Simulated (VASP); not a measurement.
# Si11N16 (a cell with a defect) in VASP: settings compared, part 2 of 3

VASP 6.6.1.

## 3. Single point, PBE

Input file INCAR:

```
SYSTEM = Si11N16
ALGO = Normal
EDIFF = 1E-6
ENCUT = 520
GGA = PE
GGA_COMPAT = .FALSE.
ISIF = 2
ISMEAR = -1
LASPH = .TRUE.
LCHARG = .FALSE.
LREAL = .FALSE.
LWAVE = .FALSE.
NBANDS = 81
NELM = 120
PREC = Accurate
SIGMA = 0.01
```

Input file KPOINTS:

```
k-points
0
G
  1 1 1
  0 0 0
```

Input file POSCAR:

```
Si11N16
1.0
    7.6633883346      0.0000000000      0.0000000000
   -3.8316941673      6.6366889768      0.0000000000
    0.0000000000      0.0000000000      5.8522779955
Si N
11 16
Direct
    0.2329136254      0.8274410666      0.3865877934
    0.4268346564      0.2036330442      0.1198591421
    0.8318287109      0.5956298120      0.1260437345
    0.1596010587      0.4200470456      0.3627602787
    0.5989320715      0.7666263399      0.3732993883
    0.7669935060      0.1679954489      0.1243427370
    0.2330472651      0.8269926351      0.8626734519
    0.8243104211      0.5861871912      0.6265786151
    0.1602973771      0.4200292986      0.8740265246
    0.5986417487      0.7660936598      0.8723101256
    0.7658623619      0.1722182656      0.6249998580
    0.3386865103      0.6683576189      0.3721110126
    0.6721074757      0.3323796117      0.1384461684
    0.9716274995      0.6705361557      0.3749815820
    0.3029639536      0.9552979446      0.1245626480
    0.6716296570      0.6959745961      0.1232075042
    0.2941190551      0.3095439706      0.2335531756
    0.0133401666      0.3564809559      0.1177630432
    0.7097300498      0.0275041383      0.3731300975
    0.3387467028      0.6682351092      0.8717375017
    0.6861385277      0.3366279790      0.6414876389
    0.9720409290      0.6728782288      0.8769200826
    0.3059852830      0.9654089343      0.6248854791
    0.6673318072      0.6929819135      0.6223749053
    0.2975463572      0.3110599021      1.0000703100
    0.0441716383      0.3162579822      0.6183480982
    0.7092164529      0.0264914347      0.8755878670
```

Potentials or basis: VASP PAW PBE potentials, release 64 (Si, N).

Run with:

```
cat potpaw_PBE.64/Si/POTCAR potpaw_PBE.64/N/POTCAR > POTCAR
mpirun -np 1 vasp_gam > vasp.out
```

It took 99 s on 1 thread of Intel Xeon (Emerald Rapids), shared host; peak memory 0.39 GiB.

The run converged. Its results:

```yaml
Free_energy: -208.9580 eV
Pressure: 6.0 GPa
Largest_force: 1.200 eV/Å
```

Forces in eV/Å, atoms in the order of the input:
```
Si   0.073  0.666  0.781
Si  -0.897  0.096  0.001
Si   0.108  0.474  0.179
Si   0.043 -0.089  0.094
Si   0.243 -0.230  0.052
Si   0.490 -0.288  0.046
Si   0.263  0.788 -0.637
Si   0.145  0.815 -0.156
Si   0.060 -0.187 -0.178
Si   0.301 -0.279 -0.028
Si   0.626 -0.447 -0.088
N   -0.008 -0.051  0.095
N   -0.452 -0.146 -0.148
N   -0.410 -0.234  0.154
N    0.292 -0.556 -0.156
N   -0.233  0.347 -0.007
N    0.248 -0.226  0.236
N   -0.292  0.436  0.057
N   -0.083  0.598 -0.116
N   -0.167 -0.234 -0.077
N    0.235 -0.123  0.047
N   -0.576 -0.389 -0.336
N   -0.295 -1.162 -0.063
N   -0.172  0.214  0.091
N    0.411 -0.264 -0.165
N    0.104 -0.084  0.192
N   -0.056  0.556  0.131
```

Stress tensor (GPa, compression positive):
```
 8.18 -1.23  0.39
-1.23  3.94 -0.23
 0.39 -0.23  5.80
```

Levels at points of the mesh, in eV from the Fermi level:
| k point | band 58 | band 59 | band 60 | band 61 | band 62 | band 63 | band 64 | band 65 | band 66 | band 67 |
| --- | --- | --- | --- | --- | --- | --- | --- | --- | --- | --- |
| (0.00, 0.00, 0.00) | -0.99 | -0.65 | -0.39 | -0.16 | -0.03 | 0.03 | 4.06 | 4.22 | 4.39 | 4.44 |

Caveat: the k points lie up to 1.07 Å⁻¹ apart, too coarse for converged energies, forces and pressures.

## 4. Single point, LDA

Input file INCAR:

```
PREC = Accurate ; ENCUT = 520
EDIFF = 1E-6 ; ISMEAR = -1
SIGMA = 0.01 ; LREAL = False
LASPH = True ; NELM = 120
ALGO = Normal ; ISIF = 2
LWAVE = False ; LCHARG = False
GGA = CA ; NELECT = 128.0
NBANDS = 81 ; GGA_COMPAT = False
```

Input file KPOINTS:

```
Automatic mesh
0
Gamma
  1 1 1
  0.25 0.25 0.25
```

Input file POSCAR:

```
Si11N16
1.0
    7.6633883346      0.0000000000      0.0000000000
   -3.8316941673      6.6366889768      0.0000000000
    0.0000000000      0.0000000000      5.8522779955
Si N
11 16
Direct
    0.2336478030      0.8320509592      0.3816218061
    0.3974521126      0.2361715469      0.1273197580
    0.8229998792      0.5911301310      0.1262717461
    0.1829126216      0.3988116142      0.3720914638
    0.5887902194      0.7660294554      0.3752230622
    0.7654705376      0.1784977349      0.1255128310
    0.2341804718      0.8327024481      0.8681607797
    0.8242259491      0.5888402347      0.6269774007
    0.1828702861      0.3995607196      0.8764401722
    0.5884160967      0.7650445054      0.8740520400
    0.7719087818      0.1847850992      0.6267056180
    0.3315540678      0.6658539971      0.3677295344
    0.6638024165      0.3335880485      0.1299673130
    0.9676512210      0.6771865479      0.3710390570
    0.3046859298      0.9697745662      0.1253249150
    0.6741157608      0.7064548414      0.1250258169
    0.3322248049      0.3051631831      0.3654289368
    0.0236186142      0.3386990620      0.1236935396
    0.7037365337      0.0300202589      0.3746165851
    0.3316350751      0.6662339549      0.8773513307
    0.6910616179      0.3442162464      0.6333636590
    0.9685272346      0.6795728567      0.8820915819
    0.2938978169      0.9537844628      0.6247670962
    0.6762626930      0.7091407967      0.6245311882
    0.3343547237      0.3090741970      0.8906066242
    0.0378557325      0.3253422989      0.6241718981
    0.7030621481      0.0289773675      0.8766750795
```

Potentials or basis: VASP PAW LDA potentials, release 64 (Si, N).

Run with:

```
cat potpaw_LDA.64/Si/POTCAR potpaw_LDA.64/N/POTCAR > POTCAR
mpirun -np 1 vasp_std > vasp.out
```

OUTCAR:

```text
PREC = Accurate
   ENCUT = 520
   EDIFF = 1E-6
   ISMEAR = -1
   LREAL = False
   LASPH = True
   NELM = 120
   ISIF = 2
   GGA = CA
   NELECT = 128.0

 ion  position               nearest neighbor table
   1  0.234  0.832  0.382-  23 1.64  15 1.76  12 1.77  14 1.77   7 2.85   7 3.00   5 3.01   2 3.08
                             8 3.09   3 3.12   4 3.14
   2  0.397  0.236  0.127-  25 1.65  17 1.65  13 1.79  15 1.79   4 2.89   9 2.91   3 3.03   6 3.07
                             1 3.08   7 3.09
   3  0.823  0.591  0.126-  13 1.73  14 1.73  22 1.73  16 1.76   8 2.92   8 2.93   6 2.97   2 3.03
                             5 3.09  10 3.10   1 3.12   7 3.13
   4  0.183  0.399  0.372-  17 1.63  26 1.76  12 1.78  18 1.80   2 2.89   9 2.90   9 2.95   5 2.97
                            11 3.11   6 3.12   1 3.14
   5  0.589  0.766  0.375-  12 1.72  24 1.75  16 1.75  19 1.76  10 2.92  10 2.93   4 2.97   1 3.01
                             3 3.09   6 3.11   8 3.12
   6  0.765  0.178  0.126-  13 1.72  18 1.73  19 1.76  27 1.76  11 2.92  11 2.93   3 2.97   2 3.07
                             5 3.11  10 3.12   4 3.12   9 3.13
   7  0.234  0.833  0.868-  23 1.64  15 1.76  22 1.77  20 1.77   1 2.85   1 3.00  10 3.01   8 3.08
                             2 3.09   3 3.13   9 3.14
   8  0.824  0.589  0.627-  21 1.63  14 1.78  22 1.78  24 1.78  11 2.92   3 2.92   3 2.93   7 3.08
                             1 3.09  10 3.10   5 3.12
   9  0.183  0.400  0.876-  25 1.62  26 1.76  20 1.77  18 1.80   4 2.90   2 2.91   4 2.95  10 2.97
[... 7 lines left out ...]
  14  0.968  0.677  0.371-   3 1.73   1 1.77   8 1.78
  15  0.305  0.970  0.125-   1 1.76   7 1.76   2 1.79
  16  0.674  0.706  0.125-   5 1.75  10 1.76   3 1.76
  17  0.332  0.305  0.365-   4 1.63   2 1.65
  18  0.024  0.339  0.124-   6 1.73   9 1.80   4 1.80
  19  0.704  0.030  0.375-   5 1.76   6 1.76  11 1.80
  20  0.332  0.666  0.877-  10 1.72   7 1.77   9 1.77
  21  0.691  0.344  0.633-  11 1.62   8 1.63
  22  0.969  0.680  0.882-   3 1.73   7 1.77   8 1.78
  23  0.294  0.954  0.625-   7 1.64   1 1.64
  24  0.676  0.709  0.625-  10 1.75   5 1.75   8 1.78
  25  0.334  0.309  0.891-   9 1.62   2 1.65
  26  0.038  0.325  0.624-   4 1.76   9 1.76  11 1.77
  27  0.703  0.029  0.877-  10 1.76   6 1.76  11 1.79

  LATTYP: Found a hexagonal cell.
 ALAT       =     7.6633883346
 C/A-ratio  =     0.7636671587

  Lattice vectors:
[... 190 lines left out ...]
   IVDW    =     0    specifies the selected vdW correction
   LEPSILON=     F    determine dielectric tensor
   LRPA    =     F    only Hartree local field effects (RPA)
 non-spin polarized calculation
  energy-cutoff  :      520.00
  volume of cell :      297.64
 maximum number of plane-waves:      8005
 NGX is ok and might be reduce to    60
   NGX = 29   NGY = 29   NGZ = 21

 number of electron     128.0000000 magnetization

 Free energy of the ion-electron system (eV)
  ---------------------------------------------------
  ext. energy  EPLUGINS =         0.00000000
  ---------------------------------------------------
  free energy    TOTEN  =      -211.43591553 eV

  energy without entropy =     -211.43591553  energy(sigma->0) =     -211.43591553

 E-fermi :   6.8339     XC(G=0): -11.0332

 val. band max:        6.5600237258   @ k =   0.5000  -0.2500   0.2500
 cond. band min:      10.1061245869   @ k =  -0.2500   0.5000   0.2500
 fundamental gap:      3.5461008611
 Fermi energy:         6.8338602652

 k-point     1 :       0.2500    0.2500    0.2500
  band No.  band energies     occupation
      1     -11.9958      2.00000
      2     -11.4501      2.00000
      3     -10.9406      2.00000
      4     -10.6832      2.00000
      5     -10.2606      2.00000
      6     -10.0830      2.00000
[... 463 lines left out ...]
     75      11.9135      0.00000
     76      12.0671      0.00000
 [bands above 76 left out]

------------------------ aborting loop because EDIFF is reached ----------------------------------------

  FORCE on cell =-STRESS in cart. coord.  units (eV):
  Direction    XX          YY          ZZ          XY          YZ          ZX
  --------------------------------------------------------------------------------------
  -------------------------------------------------------------------------------------
  Total       36.9544033     30.1629303     28.5991730     -2.0143681     -0.0172919     -0.0949072
  in kB      198.9204945    162.3629248    153.9454334    -10.8430677     -0.0930799     -0.5108725
  external PRESSURE =     171.7429509 kB  Pullay stress =       0.0000000 kB

 VOLUME and BASIS-vectors are now :
 -----------------------------------------------------------------------------
  energy-cutoff  :      520.00
  volume of cell :      297.64
      direct lattice vectors                 reciprocal lattice vectors
     7.663388335  0.000000000  0.000000000     0.130490581  0.075338772  0.000000000
    -3.831694167  6.636688977  0.000000000     0.000000000  0.150677545  0.000000000
     0.000000000  0.000000000  5.852277995     0.000000000  0.000000000  0.170873633

 POSITION                                       TOTAL-FORCE (eV/Angst)
 -----------------------------------------------------------------------------------
     -1.39763      5.52206      2.23336        -0.049990     -0.069689      0.009021
      2.14089      1.56740      0.74511        -0.000785      0.110218     -0.019636
      4.04194      3.92315      0.73898        -0.032924     -0.047008      0.008919
     -0.12639      2.64679      2.17758         0.041632      0.047650      0.049997
      1.57694      5.08390      2.19591         0.037643     -0.074701      0.017355
      5.18215      1.18463      0.73454         0.058465      0.143146     -0.005338
[... 19 lines left out ...]
     -0.95651      2.15920      3.65283        -0.127143     -0.041981      0.048668
      5.27681      0.19231      5.13055        -0.044204      0.115700      0.044477
 -----------------------------------------------------------------------------------
    total drift:                               -0.000099      0.000313      0.000147

  FREE ENERGIE OF THE ION-ELECTRON SYSTEM (eV)
  ---------------------------------------------------
  free  energy   TOTEN  =      -211.4359155343 eV

  energy  without entropy=     -211.4359155343  energy(sigma->0) =     -211.43591553
```

Run time: 3.7 min. Hardware: 1 thread of Intel Xeon (Emerald Rapids), shared host; peak memory 0.36 GiB.

Results:

```yaml
Free_energy: -211.4359 eV
Largest_force: 0.460 eV/Å
```

Forces in eV/Å, atoms in the order of the input:
```
Si  -0.050 -0.070  0.009
Si  -0.001  0.110 -0.020
Si  -0.033 -0.047  0.009
Si   0.042  0.048  0.050
Si   0.038 -0.075  0.017
Si   0.058  0.143 -0.005
Si  -0.058 -0.043  0.047
Si  -0.057 -0.099 -0.015
Si   0.060  0.057 -0.062
Si   0.037 -0.065  0.012
Si   0.031  0.094 -0.041
N    0.017  0.006  0.080
N    0.114  0.030 -0.083
N    0.094  0.061  0.065
N    0.008 -0.152 -0.015
N   -0.061 -0.033  0.024
N   -0.166  0.127 -0.410
N   -0.077 -0.125  0.084
N   -0.071  0.080 -0.008
N   -0.018  0.004  0.070
N    0.302  0.170 -0.123
N    0.065 -0.017 -0.121
N    0.086 -0.337 -0.017
N   -0.094  0.011  0.036
N   -0.092  0.049  0.324
N   -0.127 -0.042  0.049
N   -0.044  0.116  0.044
```

Caveat: the cell carries a net charge on a neutralising background, which shifts energy and pressure; the cell is charged against a uniform background, so pressure and absolute levels hang on convention.

(Continued in part 3 of 3.)
